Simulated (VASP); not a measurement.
# Cs (Im-3m) in VASP: single point with PBE0

Aim: the single point of Cs with PBE0.

All numbers are computed with VASP 6.6.1; they aren't measurements. Logs are shortened: lines on timing, memory, paths and dates and some standing lists are left out, and cuts for length are marked.

### 1 The cell of the first run

It takes space group Im-3m (No. 229, cubic). The conventional cell has a = 6.151 Å, b = 6.151 Å, c = 6.151 Å, α = 90.00°, β = 90.00°, γ = 90.00°.

### 2 Single point, PBE0

The input, POSCAR:

```
Cs
1.0
   -3.0755601003      3.0755601003      3.0755601003
    3.0755601003     -3.0755601003      3.0755601003
    3.0755601003      3.0755601003     -3.0755601003
Cs
1
Direct
    0.0000000000      0.0000000000      0.0000000000
```

The input, INCAR.step1:

```
SYSTEM = Cs
ALGO = Normal
EDIFF = 1E-5
ENCUT = 520
GGA = PE
ISIF = 2
ISMEAR = -1
LASPH = .True.
LCHARG = .False.
LREAL = .False.
LUSENCCL = .False.
LWAVE = .True.
NBANDS = 10
NELM = 100
PREC = Accurate
SIGMA = 0.05
```

The input, INCAR.step2:

```
SYSTEM = Cs
AEXX = 0.25
ALGO = Normal
EDIFF = 1E-7
ENCUT = 520
GGA = PE
ISIF = 2
ISMEAR = -1
ISTART = 1
LASPH = .True.
LCHARG = .False.
LHFCALC = .True.
LREAL = .False.
LUSENCCL = .False.
LWAVE = .False.
NBANDS = 10
NELM = 100
PREC = Accurate
PRECFOCK = Normal
SIGMA = 0.05
```

The input, KPOINTS:

```
k-points
0
Gamma
  5 5 5
  0 0 0
```

Potentials or basis: VASP PAW PBE potentials, release 64 (Cs_sv).

Command:

```console
$ cat potpaw_PBE.64/Cs_sv/POTCAR > POTCAR
$ cp INCAR.step1 INCAR
$ mpirun -np 1 vasp_std > vasp.out
$ cp INCAR.step2 INCAR
$ mpirun -np 1 vasp_std > vasp.out
```

OUTCAR:

```text
SYSTEM = Cs
   AEXX = 0.25
   EDIFF = 1E-7
   ENCUT = 520
   GGA = PE
   ISIF = 2
   ISMEAR = -1
   ISTART = 1
   LASPH = .True.
   LHFCALC = .True.
   LREAL = .False.
   NELM = 100
   PREC = Accurate
   PRECFOCK = Normal

 ion  position               nearest neighbor table
   1  0.000  0.000  0.000-

  LATTYP: Found a body centered cubic cell.
 ALAT       =     6.1511202006

  Lattice vectors:

 A1 = (  -3.0755601003,   3.0755601003,   3.0755601003)
 A2 = (   3.0755601003,  -3.0755601003,   3.0755601003)
 A3 = (   3.0755601003,   3.0755601003,  -3.0755601003)

Analysis of symmetry for initial positions (statically):
=====================================================================
 Subroutine PRICEL returns:
 Original cell was already a primitive cell.

 Routine SETGRP: Setting up the symmetry group for a
 body centered cubic supercell.

 Subroutine GETGRP returns: Found 48 space group operations
 (whereof 48 operations were pure point group operations)
 out of a pool of 48 trial point group operations.

The static configuration has the point symmetry O_h .

Analysis of symmetry for dynamics (positions and initial velocities):
=====================================================================
 Subroutine PRICEL returns:
 Original cell was already a primitive cell.

 Routine SETGRP: Setting up the symmetry group for a
 body centered cubic supercell.

 Subroutine GETGRP returns: Found 48 space group operations
 (whereof 48 operations were pure point group operations)
 out of a pool of 48 trial point group operations.

The dynamic configuration has the point symmetry O_h .

 Subroutine INISYM returns: Found 48 space group operations
 (whereof 48 operations are pure point group operations),
 and found     1 'primitive' translations

----------------------------------------------------------------------------------------

                                     Primitive cell

  volume of cell :     116.3678

  direct lattice vectors                    reciprocal lattice vectors
    -3.075560100  3.075560100  3.075560100     0.000000000  0.162572014  0.162572014
     3.075560100 -3.075560100  3.075560100     0.162572014  0.000000000  0.162572014
     3.075560100  3.075560100 -3.075560100     0.162572014  0.162572014  0.000000000

[... 74 lines left out ...]
   POTIM  = 0.5000    time-step for ionic-motion
   TEBEG  =    0.0;   TEEND  =   0.0 temperature during run
   PSTRESS=    0.0 pullay stress
   NELECT =       9.0000    total number of electrons
   NUPDOWN=      -1.0000    fix difference up-down
   EMIN   =  10.00;   EMAX   =-10.00  energy-range for DOS
   EFERMI =   0.00;   METHOD = LEGACY
   ISMEAR =    -1;   SIGMA  =   0.05  broadening in eV -4-tet -1-fermi 0-gaus
   EFERMI_NEDOS =   21; number of points for ismear=-14 and -15
   IALGO  =     38    algorithm
   IMIX   =      1    mixing-type and parameters
     AMIX     =   0.40;   BMIX     =  1.00
     AMIX_MAG =   1.60;   BMIX_MAG =  1.00
  volume/ion in A,a.u.               =     116.37       785.29
  Fermi-wavevector in a.u.,A,eV,Ry     =   0.697501  1.318086  6.619337  0.486508
  Thomas-Fermi vector in A             =   1.780846
   LORBIT       =      0    0 simple, 1 ext, 2 COOP (PROOUT), +10 PAW based schemes
   GGA     = PE    functional components
   LHFCALC =     T    Hartree Fock is set to
   PRECFOCK=normal    Normal, Fast or Accurate (Low or Medium for compatibility)
   ENCUT4O =  -1.0   cutoff for four orbital integrals eV
   NKREDX  =     1    reduce k-point grid by
   NKREDY  =     1    reduce k-point grid by
   NKREDZ  =     1    reduce k-point grid by
   AEXX    =    0.2500 exact exchange contribution
   HFSCREEN=    0.0000 screening length (either q_TF or 0.3 A-1)
   HFSCREENC=   0.0000 screening length for correlation (either q_TF or 0.3 A-1)
   ENCUTFOCK=  -1.0 apply spherical cutoff to Coloumb kernel
   IVDW    =     0    specifies the selected vdW correction
   LEPSILON=     F    determine dielectric tensor
   LRPA    =     F    only Hartree local field effects (RPA)
 non-spin polarized calculation
  energy-cutoff  :      520.00
  volume of cell :      116.37
 maximum number of plane-waves:      3164
  NGX = 30; NGY = 30; NGZ = 30

 number of electron       9.0000002 magnetization

 Free energy of the ion-electron system (eV)
  ---------------------------------------------------
  ext. energy  EPLUGINS =         0.00000000
  ---------------------------------------------------
  free energy    TOTEN  =        -1.08408309 eV

  energy without entropy =       -1.07215545  energy(sigma->0) =       -1.07811927

 E-fermi :   0.6078     XC(G=0):  -4.2923

 val. band max:       -0.0392306017   @ k =   0.4000   0.0000   0.0000
 cond. band min:       0.6472273313   @ k =  -0.4000   0.4000   0.2000
 fundamental gap:      0.6864579330
 Fermi energy:         0.6078022491

 k-point     1 :       0.0000    0.0000    0.0000
  band No.  band energies     occupation
      1     -25.9663      2.00000
      2     -11.6787      2.00000
      3     -11.6787      2.00000
      4     -11.6787      2.00000
      5      -1.9292      2.00000
      6       3.6899      0.00000
      7       3.6899      0.00000
      8       3.6899      0.00000
      9       4.5718      0.00000
     10       4.5718      0.00000
[... 105 lines left out ...]
 k-point    10 :      -0.4000    0.4000    0.4000
  band No.  band energies     occupation
      1     -25.9549      2.00000
      2     -11.7758      2.00000
      3     -11.7668      2.00000
      4     -11.7668      2.00000
      5       1.4658      0.00000
      6       1.7935      0.00000
      7       3.6108      0.00000
      8       3.7156      0.00000
      9       3.7156      0.00000
     10       5.4489      0.00000

------------------------ aborting loop because EDIFF is reached ----------------------------------------

  FORCE on cell =-STRESS in cart. coord.  units (eV):
  Direction    XX          YY          ZZ          XY          YZ          ZX
  --------------------------------------------------------------------------------------
  -------------------------------------------------------------------------------------
  Total        0.0536148      0.0536148      0.0536148      0.0000000     -0.0000000      0.0000000
  in kB        0.7381799      0.7381799      0.7381799      0.0000000     -0.0000000      0.0000000
  external PRESSURE =       0.7381799 kB  Pullay stress =       0.0000000 kB

 VOLUME and BASIS-vectors are now :
 -----------------------------------------------------------------------------
  energy-cutoff  :      520.00
  volume of cell :      116.37
      direct lattice vectors                 reciprocal lattice vectors
    -3.075560100  3.075560100  3.075560100     0.000000000  0.162572014  0.162572014
     3.075560100 -3.075560100  3.075560100     0.162572014  0.000000000  0.162572014
     3.075560100  3.075560100 -3.075560100     0.162572014  0.162572014  0.000000000

 POSITION                                       TOTAL-FORCE (eV/Angst)
 -----------------------------------------------------------------------------------
      0.00000      0.00000      0.00000         0.000000     -0.000000      0.000000
 -----------------------------------------------------------------------------------
    total drift:                                0.000000      0.000000     -0.000000

  FREE ENERGIE OF THE ION-ELECTRON SYSTEM (eV)
  ---------------------------------------------------
  free  energy   TOTEN  =        -1.0840830915 eV

  energy  without entropy=       -1.0721554505  energy(sigma->0) =       -1.07811927
```

Wall time 18 min (1 × NVIDIA H100 80GB with 1 thread of AMD EPYC 7R13 (Zen 3), shared host); peak memory 1.3 GiB.

Results:

- Free energy: -1.0841 eV
- Pressure: 0.1 GPa
- Band gap on the k mesh: zero (an odd number of electrons rules out a gap without spin polarisation)

Levels at points of the mesh, in eV from the Fermi level:
| k point | band 1 | band 2 | band 3 | band 4 | band 5 | band 6 | band 7 | band 8 |
| --- | --- | --- | --- | --- | --- | --- | --- | --- |
| (0.00, 0.00, 0.00) | -26.57 | -12.29 | -12.29 | -12.29 | -2.54 | 3.08 | 3.08 | 3.08 |

Caveat: the PAW data sets were made with another functional, which shifts forces and pressure a little; spin-orbit coupling is left out, which moves the levels of the heavy elements.

The gap in the log of VASP goes by the Fermi energy; the results here count the filled bands.